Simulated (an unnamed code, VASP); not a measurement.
**SnS2: VASP beside the unnamed code**

Wanted: the spread between two codes on one cell, functional and k mesh. The cell comes out of the VASP series on this material, whose earlier steps may have relaxed, scaled or displaced it; both programs get it as it stands.

Method: plane waves, with VASP 6.6.1 beside it; relaxation of cell and atoms at PBEsol, in the unnamed code.

### 1. Starting point

Symmetry: P-3m1, No. 164, trigonal system. Conventional cell: a = 3.650 Å, b = 3.650 Å, c = 6.052 Å, α = 90.00°, β = 90.00°, γ = 120.00°. Nearest to Sn lie 6 S at 2.57 Å. Nearest to S lie 3 Sn at 2.57 Å. Farther neighbours and most contacts between anions are not listed.

### 2. The unnamed code: relaxation of cell and atoms, PBEsol

The unnamed code runs on its default PAW (the set named soft_2) files.

The relaxed volume is the usual yardstick between codes: its relative difference is about their pressure difference at one cell divided by the bulk modulus.

The input, input.yaml:

```yaml
crystal:
  lattice:
    - [3.6499526758, 0.0, 0.0]
    - [-1.8249763379, 3.1609517398, 0.0]
    - [0.0, 0.0, 6.0524218193]
  atoms:
    - { symbol: Sn, position: [0.0, 0.0, 0.0] }
    - { symbol: S, position: [0.6666666667, 0.3333333333, 0.7563876436] }
    - { symbol: S, position: [0.3333333333, 0.6666666667, 0.2436123564] }
hamiltonian:
  xc: pbesol
  pseudopotentials: { kind: paw }
kpoints:
  mp_grid: { grid: [10, 10, 6] }
scf:
  occupations: { method: gaussian, width: 0.03 }
relax:
  f_tol: 0.01
  max_steps: 60
  cell: { stress_tol: 0.05 }
output:
  forces: true
  stress: true
```

Run with:

```console
$ dft run input.yaml --threads 4 --pin off --max-ram 9216MiB --backend cpu --events-out ev --progress --plain --runs-dir out
```

Numbers of over 12 decimals in the logs are rounded to 6 here.

The log of the run:

```text
Engine: dft, aarch64-unknown-linux-gnu
Pseudopotentials: kind: paw
Pseudopotential: Sn, paw, valence charge 14, recommended cutoff 420 eV (normal), Sn.paw
Pseudopotential: S, paw, valence charge 6, recommended cutoff 420 eV (normal), S.paw
Functional definition: PBEsol
  exchange = pbesol_x
  correlation = pbesol_c
Crystal: 3 atoms, lattice volume = 69.829 Å³
Basis set: ecut = 420 eV, 1341 PW (Γ), exchange–correlation on 50×50×90 points (8 copies of the dense FFT grid, shifted against one another)
Bands: 17, of which v1, the nominal top of the filled ones, is band 13 counted from 1 (12 counted from 0)
Symmetry: 12 space group operations
Space group: P-3m1 (ITA 164), of the structure as read, at distance tolerance 4.1e-5 Å
k-points: 72 of 600
Non-local potential: Sn, projectors of the file, l = 0: 2, l = 1: 2, l = 2: 2, l = 3: 2
Non-local potential: S, projectors of the file, l = 0: 2, l = 1: 2, l = 2: 2
PAW form: soft (Blöchl's): semilocal exchange-correlation on the pseudo side does not see the compensation charge
PAW frozen core: Sn, regenerated for the run's functional, and the local potential with it (the file was generated under x = pbe(κ = 0.804, μ = 0.219515), c = pbe(β = 0.066725))
PAW frozen core: S, regenerated for the run's functional, and the local potential with it (the file was generated under x = pbe(κ = 0.804, μ = 0.219515), c = pbe(β = 0.066725))
PAW one-centre angular grid: Sn, 590 points (default); XC on 64 Gauss nodes
PAW one-centre angular grid: S, 110 points (default); XC on 64 Gauss nodes
Initial density: superposition of atomic densities (neutral atoms: chi_scale 0, normalization atom), corrected by the library's trained network
Initial wavefunctions: pseudopotential atomic-orbital guess
Functional: x = pbesol(κ = 0.804, μ = 0.123457), c = pbesol(β = 0.046)
SCF iter   1: F=—  HF=-7720.841173 eV  |F-HF|=—  |Δ(HF+E_count)|=         —  Δρ=4.73e-3  dr2=2.47e-2  ethr=1.77e-3  ⟨swp⟩=6.4  Hψ=7294  notcnv=0
preconditioner: auto → Resta (q_TF=auto, 2.314 Å⁻¹)  ε∞=3.0  [insulator: Δε(μ)=1.388 eV  Ē_g=15.959 eV  σ=0.030 eV  W_gap=1.00  n_scr=22 (ndim 8)  ℏωp=22.7 eV  f_vac=0.030  D(μ)=0.00/eV (n_scr^D=0)  ε∞_Penn≈3.0]
SCF iter   2: F=—  HF=-7720.833435 eV  |F-HF|=—  |Δ(HF+E_count)|=   7.74e-3  Δρ=1.76e-3  dr2=2.42e-3  ethr=9.50e-5  ⟨swp⟩=2.8  Hψ=2466  notcnv=0
SCF iter   3: F=—  HF=-7720.832902 eV  |F-HF|=—  |Δ(HF+E_count)|=   5.33e-4  Δρ=4.78e-4  dr2=1.41e-4  ethr=9.31e-6  ⟨swp⟩=2.1  Hψ=2236  notcnv=0
SCF iter   4: F=—  HF=-7720.832933 eV  |F-HF|=—  |Δ(HF+E_count)|=   3.09e-5  Δρ=1.83e-4  dr2=2.31e-5  ethr=5.41e-7  ⟨swp⟩=2.1  Hψ=2035  notcnv=0
SCF iter   5: F=—  HF=-7720.832968 eV  |F-HF|=—  |Δ(HF+E_count)|=   3.53e-5  Δρ=2.74e-5  dr2=5.38e-7  ethr=8.89e-8  ⟨swp⟩=2.1  Hψ=1600  notcnv=0
SCF iter   6: F=-7720.832969 eV  HF=-7720.832969 eV  |F-HF|=6.90e-8  |Δ(HF+E_count)|=   1.06e-6  Δρ=5.71e-6  dr2=2.66e-8  ethr=3.85e-10  ⟨swp⟩=5.0  Hψ=4721  notcnv=0
SCF 1 converged in 6 iterations: F = -7720.832969 eV  dr2 = 2.66e-8
  greatest PAW one-centre occupation: 0.994 electrons in one spin orbital (limit 2), on the Sn atom at site 0 (counted from 0), in its partial waves of l = 2
relax step   1: F+E_penalty+E_count = -7720.83296902 eV  Δ(F+E_penalty+E_count) = +0.000e0 eV  max|allowed force component| = 2.301e-3 eV/Å  Δτ_max = 0.0000 Å  P = +0.043 GPa  Ω = 69.829 Å³  (6 SCF iters, dr2 threshold 1.00e-7 eV, accepted)
[...]
relax step   2: F+E_penalty+E_count = -7720.83290662 eV  Δ(F+E_penalty+E_count) = +6.240e-5 eV  max|allowed force component| = 1.235e-2 eV/Å  Δτ_max = 0.0037 Å  P = +0.000 GPa  Ω = 70.017 Å³  energy of the carried Pulay correction = -4.965e-5 eV  (5 SCF iters, dr2 threshold 7.28e-9 eV, rejected (line search))
[...]
relax step   3: F+E_penalty+E_count = -7720.83296488 eV  Δ(F+E_penalty+E_count) = +4.147e-6 eV  max|allowed force component| = 1.953e-3 eV/Å  Δτ_max = 0.0011 Å  P = +0.006 GPa  Ω = 69.906 Å³  energy of the carried Pulay correction = -2.028e-5 eV  (7 SCF iters, accepted)
[...]
relax step   4: F+E_penalty+E_count = -7720.83298257 eV  Δ(F+E_penalty+E_count) = -1.769e-5 eV  max|allowed force component| = 1.966e-3 eV/Å  Δτ_max = 0.0000 Å  P = +0.006 GPa  Ω = 69.906 Å³  stress off target by 1.45e-2 GPa  SCF on the basis re-selected at this cell (its energy is not comparable with the rows above)  (4 SCF iters)
basis re-selected at this cell: Δ(F+E_penalty+E_count) = -1.769e-5 eV, ΔP = +0.000 GPa vs the last step (what re-selecting the basis moved, of the pressure what is left beyond the Pulay correction that the steps carried, after the strain that the cell walked since its last selection, with what the two solves' SCF thresholds leave and, on support functions, any second-order correction that the steps lacked; it is no m [...]
SCF converged after 4 iterations
Free energy (F): -7720.832983 eV
Harris-Foulkes:  -7720.832983 eV  (|F-HF|=1.82e-12)
Internal energy: -7720.832983 eV  (E = F + TS)
E sigma→0 (E₀):  -7720.832983 eV
Fermi energy:    6.673647 eV
--- Per-component energies (eV) ---
  E_band       = -130.077765
  E_kinetic    = 400.452897
  E_local      = -1675.790734  (includes V_loc(G=0)·N_el)
  E_nonlocal   = 29.116566
  E_hartree    = 879.814770
  E_xc         = -569.340324
  E_vxc        = -269.355141  (∫ρ·V_xc dr)
  E_paw        = -5239.549305  (= ΣΔE_a)
  E_vpaw       = -374.130920  (= ΣTr[D̂ρ^β])
  E_aug_tail   = 0.000003  (compensation charges beyond the density's cutoff)
  E_ewald      = -1545.945594
  E_core_change = 0.408738  (= ΣΔE_core)
  E_smearing   = -0.000000  (= −TS)
  E_closure    = -0.000000  (closes the sum)
  Σ components = -7720.832983   (vs F -7720.832983, Δ=0.00e0)
--- Forces (eV/Å), atoms counted from 1 ---
  atom   1  Sn     0.00000000     0.00000000     0.00000000
  atom   2  S     -0.00000000     0.00000000     0.00196608
  atom   3  S     -0.00000000    -0.00000000    -0.00196608
  max |Σ_I F_I| component: 5.55e-17 eV/Å
--- Stress (GPa, compression-positive) ---
        0.002302       0.000000       0.000000
        0.000000       0.002302      -0.000000
        0.000000      -0.000000       0.014475
  P = ⅓ Tr σ = 0.0064 GPa (0.064 kbar)
--- Relaxed structure (3 steps of the walk, 2 accepted, 1 SCFs on fresh bases) ---
  F+E_penalty+E_count = -7720.83298257 eV   max|allowed force component| = 1.966e-3 eV/Å   (the final SCF, on the basis selected at the relaxed cell)
  cell:  # Å, volume = 69.9056 Å³
    - [3.651141, 0, 1.046818137105336e-19]
    - [-1.825571, 3.161981, 0]
    - [1.7358539950166674e-19, 0, 6.055142]
  atoms:
    - { symbol: Sn, position: [0, 0, 0] }
    - { symbol: S, position: [0.666667, 0.333333, 0.756567] }
    - { symbol: S, position: [0.333333, 0.666667, 0.243433] }
```

Elapsed: 6.7 min, on 4 threads of Arm Neoverse N1, shared host; peak memory 0.39 GiB; 31 s of CPU time.

### 3. VASP: relaxation of cell and atoms, PBEsol

The same cell, functional, mesh and smearing now go to VASP, with its own data sets and cutoff.

Lines of VASP's logs that name or quote its potential files are left out.

The input, INCAR:

```
SYSTEM = SnS2
PREC = Accurate
ENCUT = 450
EDIFF = 1E-07
NELM = 100
ISMEAR = 0
SIGMA = 0.03
LREAL = .FALSE.
ALGO = Normal
GGA = PS
NBANDS = 19
LORBIT = 11
LWAVE = .FALSE.
LCHARG = .FALSE.
KPAR = 4
IBRION = 2
NSW = 50
ISIF = 3
EDIFFG = -0.002
```

The input, POSCAR:

```
SnS2
1.0
    3.6499526758      0.0000000000      0.0000000000
   -1.8249763379      3.1609517398      0.0000000000
    0.0000000000      0.0000000000      6.0524218193
Sn S
1 2
Direct
    0.0000000000      0.0000000000      0.0000000000
    0.6666666667      0.3333333333      0.7563876436
    0.3333333333      0.6666666667      0.2436123564
```

The input, KPOINTS:

```
Automatic mesh
0
Gamma
10 10 6
0 0 0
```

Potentials, in the order of the species: Sn_d and S (PBE family, release 64).

Run with:

```console
$ mpirun -np 4 vasp_std
```

The log of the run:

```text
[banner, memory and clock lines left out]
running    4 mpi-ranks, on    1 nodes
 distrk:  each k-point on    1 cores,    4 groups
 distr:  one band on    1 cores,    1 groups

 POSCAR found type information on POSCAR SnS
 POSCAR found :  2 types and       3 ions
|                                                                             |
|               ----> ADVICE to this user running VASP <----                  |
|                                                                             |
|     You enforced a specific xc type in the INCAR file but a different       |
|     [... a line on the potential file left out ...]
|     I HOPE YOU KNOW WHAT YOU ARE DOING!                                     |
|                                                                             |

 LDA part: xc-table for (Slater+PW92), standard interpolation
 POSCAR, INCAR and KPOINTS ok, starting setup
 FFT: planning ... GRIDC
 FFT: planning ... GRID_SOFT
 FFT: planning ... GRID
 WAVECAR not read
 entering main loop
       N       E                     dE             d eps       ncg     rms          rms(c)
DAV:   1     0.194560664098E+03    0.19456E+03   -0.11599E+04  2820   0.147E+03
DAV:   2     0.775328228714E+01   -0.18681E+03   -0.18006E+03  2959   0.376E+02
DAV:   3    -0.139444776810E+02   -0.21698E+02   -0.21297E+02  3353   0.116E+02
DAV:   4    -0.147078575587E+02   -0.76338E+00   -0.76176E+00  3415   0.230E+01
DAV:   5    -0.147298075300E+02   -0.21950E-01   -0.21946E-01  3989   0.384E+00    0.850E+00
DAV:   6    -0.143067948017E+02    0.42301E+00   -0.84676E-01  4161   0.109E+01    0.589E+00
DAV:   7    -0.142721985571E+02    0.34596E-01   -0.26617E-01  3629   0.368E+00    0.153E+00
DAV:   8    -0.142689566747E+02    0.32419E-02   -0.26842E-02  3708   0.167E+00    0.602E-01
DAV:   9    -0.142689390983E+02    0.17576E-04   -0.21335E-03  3142   0.356E-01    0.143E-01
DAV:  10    -0.142689431428E+02   -0.40445E-05   -0.28214E-04  3650   0.112E-01    0.622E-02
DAV:  11    -0.142689670967E+02   -0.23954E-04   -0.39648E-05  3042   0.383E-02    0.144E-02
DAV:  12    -0.142689686181E+02   -0.15214E-05   -0.22802E-06  3566   0.111E-02    0.127E-02
DAV:  13    -0.142689697817E+02   -0.11636E-05   -0.19043E-06  3048   0.901E-03    0.288E-03
DAV:  14    -0.142689697788E+02    0.29327E-08   -0.81362E-08  2730   0.192E-03
   1 F= -.14268970E+02 E0= -.14268970E+02  d E =-.142690E+02
 curvature:   0.00 expect dE= 0.000E+00 dE for cont linesearch  0.000E+00
 trial: gam= 0.00000 g(F)=  0.328E-06 g(S)=  0.127E-05 ort = 0.000E+00 (trialstep = 0.100E+01)
 search vector abs. value=  0.160E-05
 bond charge predicted
       N       E                     dE             d eps       ncg     rms          rms(c)
DAV:   1    -0.142689777395E+02   -0.79577E-05   -0.20407E-04  3576   0.209E-01    0.172E-02
DAV:   2    -0.142689712150E+02    0.65244E-05   -0.16077E-05  3660   0.599E-02    0.782E-03
DAV:   3    -0.142689694270E+02    0.17880E-05   -0.50832E-06  3693   0.339E-02    0.188E-03
DAV:   4    -0.142689696182E+02   -0.19116E-06   -0.37251E-07  2514   0.518E-03    0.103E-03
DAV:   5    -0.142689698058E+02   -0.18764E-06   -0.26987E-08  1557   0.204E-03    0.193E-04
DAV:   6    -0.142689698241E+02   -0.18277E-07   -0.10514E-08  1461   0.114E-03
   2 F= -.14268970E+02 E0= -.14268970E+02  d E =-.453365E-07
 trial-energy change:   -0.000000  1 .order   -0.000000   -0.000002    0.000001
 step:   0.5335(harm=  0.5335)  dis= 0.00005  next Energy=   -14.268970 (dE=-0.426E-06)
 bond charge predicted
       N       E                     dE             d eps       ncg     rms          rms(c)
DAV:   1    -0.142689720767E+02   -0.22709E-05   -0.44720E-05  3537   0.980E-02    0.816E-03
DAV:   2    -0.142689708425E+02    0.12342E-05   -0.35408E-06  3619   0.281E-02    0.373E-03
DAV:   3    -0.142689703725E+02    0.47001E-06   -0.11313E-06  3615   0.159E-02    0.877E-04
DAV:   4    -0.142689702539E+02    0.11864E-06   -0.71310E-08  1479   0.244E-03    0.480E-04
DAV:   5    -0.142689701447E+02    0.10916E-06   -0.13867E-08  1404   0.114E-03    0.968E-05
DAV:   6    -0.142689701415E+02    0.31700E-08   -0.51348E-09  1401   0.985E-04
   3 F= -.14268970E+02 E0= -.14268970E+02  d E =-.362765E-06
 curvature:  -0.27 expect dE=-0.747E-07 dE for cont linesearch -0.642E-08
 trial: gam= 0.00000 g(F)=  0.306E-09 g(S)=  0.280E-06 ort =-0.196E-06 (trialstep = 0.907E+00)
 search vector abs. value=  0.280E-06
 reached required accuracy - stopping structural energy minimisation
```

From OUTCAR (step 3):

```text
ion  position               nearest neighbor table
   1  0.000  0.000  0.000-   2 2.57   3 2.57   3 2.57   2 2.57   2 2.57   3 2.57
   2  0.667  0.333  0.756-   1 2.57   1 2.57   1 2.57
   3  0.333  0.667  0.244-   1 2.57   1 2.57   1 2.57

  LATTYP: Found a hexagonal cell.
 ALAT       =     3.6499526758
 C/A-ratio  =     1.6582192584

 Subroutine GETGRP returns: Found 12 space group operations
 (whereof 12 operations were pure point group operations)

The static configuration has the point symmetry D_3d.

 Found     72 irreducible k-points:

   k-points           NKPTS =     72   k-points in BZ     NKDIM =     72   number of bands    NBANDS=     19

   dimension x,y,z NGX =    28 NGY =   28 NGZ =   42
   dimension x,y,z NGXF=    56 NGYF=   56 NGZF=   84

   ENCUT  =  450.0 eV  33.07 Ry    5.75 a.u.   6.31  6.31 10.47*2*pi/ulx,y,z

   NELECT =      26.0000    total number of electrons

 k-points in reciprocal lattice and weights: Automatic mesh
   0.00000000  0.00000000  0.00000000       0.002
   0.10000000 -0.00000000  0.00000000       0.010
   0.20000000 -0.00000000  0.00000000       0.010
   0.30000000 -0.00000000  0.00000000       0.010
   0.40000000  0.00000000  0.00000000       0.010
   0.50000000 -0.00000000  0.00000000       0.005
   0.10000000  0.10000000  0.00000000       0.010
   0.20000000  0.10000000  0.00000000       0.020
   0.30000000  0.10000000  0.00000000       0.020
[...]
0.40000000  0.20000000  0.50000000       0.010
   0.30000000  0.30000000  0.50000000       0.010

 average (electrostatic) potential at core
       1-101.8927       2 -86.1618       3 -86.1618

 E-fermi :   4.4061

 k-point     1 :       0.0000    0.0000    0.0000
  band No.  band energies     occupation
    ...
      9       3.6723      2.00000
     10       3.6723      2.00000
     11       3.9856      2.00000
     12       3.9856      2.00000
     13       4.1562      2.00000
     14       6.1699      0.00000
     15       7.8556      0.00000
     16       9.6457      0.00000
     17       9.6457      0.00000
     18      12.9375      0.00000
    ...

 k-point     2 :       0.1000   -0.0000    0.0000
  band No.  band energies     occupation
    ...
      9       2.7410      2.00000
     10       3.3037      2.00000
     11       3.5489      2.00000
     12       4.1377      2.00000
     13       4.1635      2.00000
     14       6.7678      0.00000
     15       8.4016      0.00000
     16       9.3865      0.00000
     17       9.8657      0.00000
     18      12.8594      0.00000
    ...

 k-point     3 :       0.2000   -0.0000    0.0000
  band No.  band energies     occupation
    ...
      9       1.3944      2.00000
     10       2.5975      2.00000
     11       2.7419      2.00000
     12       4.1116      2.00000
     13       4.1779      2.00000
     14       7.0711      0.00000
     15       8.7415      0.00000
     16      10.0605      0.00000
     17      10.2939      0.00000
     18      11.7904      0.00000
    ...

  Total        0.0029389      0.0029389     -0.0003446      0.0000000      0.0000000      0.0000000
  in kB        0.0674384      0.0674384     -0.0079080      0.0000000      0.0000000      0.0000000
  external PRESSURE =       0.0423230 kB  Pullay stress =       0.0000000 kB

  energy-cutoff  :      450.00
  volume of cell :       69.82
      direct lattice vectors                 reciprocal lattice vectors
     3.649876011  0.000000000  0.000000000     0.273981910  0.158183529 -0.000000000
    -1.824938005  3.160885346  0.000000000     0.000000000  0.316367059 -0.000000000
    -0.000000000  0.000000000  6.051996924     0.000000000  0.000000000  0.165234717

 POSITION                                       TOTAL-FORCE (eV/Angst)
 -----------------------------------------------------------------------------------
      0.00000      0.00000      0.00000        -0.000000     -0.000000      0.000000
      1.82494      1.05363      4.57770         0.000000     -0.000000     -0.000056
     -0.00000      2.10726      1.47429        -0.000000      0.000000      0.000056
 -----------------------------------------------------------------------------------
    total drift:                               -0.000000     -0.000000      0.000000

  FREE ENERGIE OF THE ION-ELECTRON SYSTEM (eV)
  ---------------------------------------------------
  free  energy   TOTEN  =       -14.2689701415 eV

  energy  without entropy=      -14.2689701415  energy(sigma->0) =      -14.26897014

 reached required accuracy - stopping structural energy minimisation

 total charge
# of ion       s       p       d       tot
------------------------------------------
    1        1.021   1.057  10.148  12.226
    2        1.360   2.314   0.000   3.674
    3        1.360   2.314   0.000   3.674
--------------------------------------------------
tot          3.742   5.684  10.148  19.574

[... 3 further parts left out ...]
```

CONTCAR:

```
SnS2
   1.00000000000000
     3.6498760108055563    0.0000000000000000    0.0000000000000000
    -1.8249380054027782    3.1608853459672348    0.0000000000000000
    -0.0000000000000000    0.0000000000000000    6.0519969236931823
  Sn              S
     1     2
Direct
     0.0000000000000000    0.0000000000000000    0.0000000000000000
     0.6666666667000030    0.3333333332999970    0.7563954841978646
     0.3333333332999970    0.6666666667000030    0.2436045158021353
```

The run keeps the 12 symmetry operations of its start, so it cannot find a distortion of lower symmetry.

### 4. Differences

Known differences besides the PAW data sets themselves: both relaxations stop at a tolerance, which leaves soft axes loose, and VASP keeps its plane-wave basis; the cutoff is 420 eV in the unnamed code and 450 eV in VASP; the unnamed code makes its cores anew for this functional, VASP keeps those of its PBE data sets; VASP leaves aspherical gradient terms in its spheres out (LASPH is not set), the unnamed code keeps them; the unnamed code adds a Pulay correction to the stress that steers its cell, VASP none. Total energies have different zeros and are not compared.

The two programs side by side:

```tsv
quantity	unnamed code	VASP	difference
volume (Å³)	69.91	69.82	+0.12 %
edge a after relaxation, in the typed setting (Å)	3.651	3.650	+0.03 %
edge c after relaxation, in the typed setting (Å)	6.055	6.052	+0.05 %
```

The walks stopped with 0.01 GPa left in the unnamed code and 0.00 GPa in VASP; each walk ends within a tolerance, so the volume difference is uncertain by about these residues over the bulk modulus, most in soft cells.

### 5. Results

| Property | Result |
| --- | --- |
| difference in volume (relaxation of cell and atoms, PBEsol) | 0.12 % |

In words: The difference in volume is 0.12 % (relaxation of cell and atoms, PBEsol), within the 1.2 % picked in this series as the mark of a large difference, as far as the stopping tolerances let one tell. How closely two codes agree says nothing of how well the functional describes the real material.

[Lines on the potential files, build, host, timing and source positions are cut from VASP's logs without a mark.]

[Logs are printed without paths, hosts, clocks, repeated set-up lines and the standing remarks that a program may print on its own settings, such as how far it seeks lower states.]

[Hosts, paths, dates, database ids (printed as entryN), source tags and the programs' standing remarks are cut or masked in the printed files.]
